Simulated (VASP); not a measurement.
# Settings for MgS: response to an epitaxial strain

MgS, Fm-3m (no. 225), 8 atoms in the cell. PBE, relaxations at fixed in-plane lattice; PAW potentials S, Mg (PBE set). VASP 6.6.1.

Wanted: D ln c / d ln a, c relaxed at each in-plane lattice within 0.03 d ln c / d ln a; biaxial modulus within 3 %.

The series start from Cutoff ENCUT (eV): 350; k mesh: 4 × 4 × 4; EDIFFG: -0.01; Largest in-plane strain: 0.02. Each series keeps the choices made before it.

## Cutoff ENCUT (eV)

| Cutoff ENCUT (eV) | D ln c / d ln a, c relaxed at each in-plane lattice (d ln c / d ln a) | Biaxial modulus (GPa) | SCF iterations | Time (s) |
|---|---|---|---|---|
| 250 | -0.534 | 169.8 | 31 | 94 |
| 300 | -0.580 | 160.1 | 31 | 108 |
| 350 | -0.598 | 158.4 | 30 | 131 |
| 400 | -0.600 | 158.5 | 30 | 196 |
| 450 (reference) | -0.598 | 158.7 | 30 | 186 |

Chosen: 350, the loosest value from which every tighter one stays within half of the tolerance.

## k mesh

| k mesh | D ln c / d ln a, c relaxed at each in-plane lattice (d ln c / d ln a) | Biaxial modulus (GPa) | SCF iterations | Time (s) |
|---|---|---|---|---|
| 2 × 2 × 2 | -0.622 | 156.1 | 30 | 78 |
| 3 × 3 × 3 | -0.600 | 158.3 | 30 | 79 |
| 4 × 4 × 4 | -0.598 | 158.4 | 30 | 131 |
| 5 × 5 × 5 | -0.598 | 158.4 | 31 | 127 |
| 6 × 6 × 6 (reference) | -0.597 | 158.4 | 31 | 186 |

Chosen: 3 × 3 × 3.

## EDIFFG

| EDIFFG | D ln c / d ln a, c relaxed at each in-plane lattice (d ln c / d ln a) | Biaxial modulus (GPa) | SCF iterations | Time (s) |
|---|---|---|---|---|
| -0.05 | -0.451 | 164.6 | 23 | 64 |
| -0.02 | -0.600 | 158.3 | 30 | 86 |
| -0.01 | -0.600 | 158.3 | 30 | 79 |
| -0.005 (reference) | -0.600 | 158.3 | 30 | 85 |

Chosen: -0.02.

## Largest in-plane strain

| Largest in-plane strain | D ln c / d ln a, c relaxed at each in-plane lattice (d ln c / d ln a) | Biaxial modulus (GPa) | SCF iterations | Time (s) |
|---|---|---|---|---|
| 0.02 | -0.600 | 158.3 | 30 | 86 |
| 0.01 | -0.572 | 158.6 | 28 | 70 |
| 0.03 | -0.602 | 159.7 | 30 | 82 |

Chosen: 0.02; no other choice is both accurate enough and clearly faster.

## All choices together

| Input | D ln c / d ln a, c relaxed at each in-plane lattice (d ln c / d ln a) | Biaxial modulus (GPa) | Time (s) |
|---|---|---|---|
| only the atoms relax, so c stays (naive) | 0.000 | 183.7 | 72 |
| chosen settings | -0.600 | 158.3 | 86 |
| reference settings throughout | -0.598 | 158.7 | 273 |

The tolerance is met.

## The input

INCAR.step1:
```
SYSTEM = MgS
ALGO     = Normal         ! electronic algorithm
EDIFF    = 1E-7           ! SCF threshold, eV
EDIFFG   = -0.01          ! ionic threshold
ENCUT    = 350            ! plane-wave cutoff, eV
IBRION   = 2              ! ionic algorithm
ISIF     = 3              ! what is computed and relaxed
ISMEAR   = 0              ! smearing method
KPAR     = 4            
LASPH    = .True.         ! aspherical terms in the spheres
LCHARG   = .False.        ! write CHGCAR
LREAL    = .False.        ! projectors in reciprocal space
LWAVE    = .False.        ! write WAVECAR
NELM     = 100            ! most SCF steps
NSW      = 40             ! ionic steps
POTIM    = 0.5            ! step
PREC     = Accurate       ! precision mode
SIGMA    = 0.05           ! smearing width, eV
```

INCAR.step2, as INCAR.step1 but for:
```
- EDIFFG = -0.01
+ EDIFFG = -0.02
+ LATTICE_CONSTRAINTS = .FALSE. .FALSE. .TRUE.
```

KPOINTS:
```
Automatic mesh
0
Gamma
  3 3 3
  0 0 0
```

POSCAR.step1:
```
MgS
1.0
    5.2033000000      0.0000000000      0.0000000000
    0.0000000000      5.2033000000      0.0000000000
    0.0000000000      0.0000000000      5.2033000000
S Mg
4 4
Direct
    0.5000000000      0.0000000000      0.0000000000
    0.5000000000      0.5000000000      0.5000000000
    0.0000000000      0.0000000000      0.5000000000
    0.0000000000      0.5000000000      0.0000000000
    0.0000000000      0.0000000000      0.0000000000
    0.0000000000      0.5000000000      0.5000000000
    0.5000000000      0.0000000000      0.5000000000
    0.5000000000      0.5000000000      0.0000000000
```

POSCAR.step2:
```
MgS
1.0
    5.2240283158      0.0000000000      0.0000000000
    0.0000000000      5.2240283158      0.0000000000
    0.0000000000      0.0000000000      5.2240283158
S Mg
4 4
Direct
    0.5000000000      0.0000000000      0.0000000000
    0.5000000000      0.5000000000      0.5000000000
    0.0000000000      0.0000000000      0.5000000000
    0.0000000000      0.5000000000      0.0000000000
    0.0000000000      0.0000000000      0.0000000000
    0.0000000000      0.5000000000      0.5000000000
    0.5000000000      0.0000000000      0.5000000000
    0.5000000000      0.5000000000      0.0000000000
```

POSCAR.step3:
```
MgS
1.0
    5.1195477494      0.0000000000      0.0000000000
    0.0000000000      5.1195477494      0.0000000000
    0.0000000000      0.0000000000      5.2240283158
S Mg
4 4
Direct
    0.5000000000      0.0000000000      0.0000000000
    0.5000000000      0.5000000000      0.5000000000
    0.0000000000      0.0000000000      0.5000000000
    0.0000000000      0.5000000000      0.0000000000
    0.0000000000      0.0000000000      0.0000000000
    0.0000000000      0.5000000000      0.5000000000
    0.5000000000      0.0000000000      0.5000000000
    0.5000000000      0.5000000000      0.0000000000
```

POSCAR.step4:
```
MgS
1.0
    5.1717880326      0.0000000000      0.0000000000
    0.0000000000      5.1717880326      0.0000000000
    0.0000000000      0.0000000000      5.2240283158
S Mg
4 4
Direct
    0.5000000000      0.0000000000      0.0000000000
    0.5000000000      0.5000000000      0.5000000000
    0.0000000000      0.0000000000      0.5000000000
    0.0000000000      0.5000000000      0.0000000000
    0.0000000000      0.0000000000      0.0000000000
    0.0000000000      0.5000000000      0.5000000000
    0.5000000000      0.0000000000      0.5000000000
    0.5000000000      0.5000000000      0.0000000000
```

POSCAR.step5:
```
MgS
1.0
    5.2762685989      0.0000000000      0.0000000000
    0.0000000000      5.2762685989      0.0000000000
    0.0000000000      0.0000000000      5.2240283158
S Mg
4 4
Direct
    0.5000000000      0.0000000000      0.0000000000
    0.5000000000      0.5000000000      0.5000000000
    0.0000000000      0.0000000000      0.5000000000
    0.0000000000      0.5000000000      0.0000000000
    0.0000000000      0.0000000000      0.0000000000
    0.0000000000      0.5000000000      0.5000000000
    0.5000000000      0.0000000000      0.5000000000
    0.5000000000      0.5000000000      0.0000000000
```

POSCAR.step6:
```
MgS
1.0
    5.3285088821      0.0000000000      0.0000000000
    0.0000000000      5.3285088821      0.0000000000
    0.0000000000      0.0000000000      5.2240283158
S Mg
4 4
Direct
    0.5000000000      0.0000000000      0.0000000000
    0.5000000000      0.5000000000      0.5000000000
    0.0000000000      0.0000000000      0.5000000000
    0.0000000000      0.5000000000      0.0000000000
    0.0000000000      0.0000000000      0.0000000000
    0.0000000000      0.5000000000      0.5000000000
    0.5000000000      0.0000000000      0.5000000000
    0.5000000000      0.5000000000      0.0000000000
```

Commands:
```
cat potpaw_PBE.64/S/POTCAR potpaw_PBE.64/Mg/POTCAR > POTCAR
cp INCAR.step1 INCAR
cp POSCAR.step1 POSCAR
mpirun -np 4 vasp_std > vasp.out
# POSCAR: the relaxed cell with a and b scaled by 1
cp INCAR.step2 INCAR
cp POSCAR.step2 POSCAR
mpirun -np 4 vasp_std > vasp.out
# POSCAR: the relaxed cell with a and b scaled by 0.98
cp POSCAR.step3 POSCAR
mpirun -np 4 vasp_std > vasp.out
# POSCAR: the relaxed cell with a and b scaled by 0.99
cp POSCAR.step4 POSCAR
mpirun -np 4 vasp_std > vasp.out
# POSCAR: the relaxed cell with a and b scaled by 1.01
cp POSCAR.step5 POSCAR
mpirun -np 4 vasp_std > vasp.out
# POSCAR: the relaxed cell with a and b scaled by 1.02
cp POSCAR.step6 POSCAR
mpirun -np 4 vasp_std > vasp.out
```

The chosen input took VASP 6.6.1 86 s on 4 cores (AMD EPYC 9R45 (Zen 5)), a shared host.

## An input that fails: the whole cell relaxes, so the strain is gone

It ends without a complaint, but against the starting run it is off by 0.594 d ln c / d ln a in the d ln c / d ln a, c relaxed at each in-plane lattice, 100 % in the biaxial modulus.

Changed tags against the starting input:
```
- LATTICE_CONSTRAINTS = .FALSE. .FALSE. .TRUE.
```
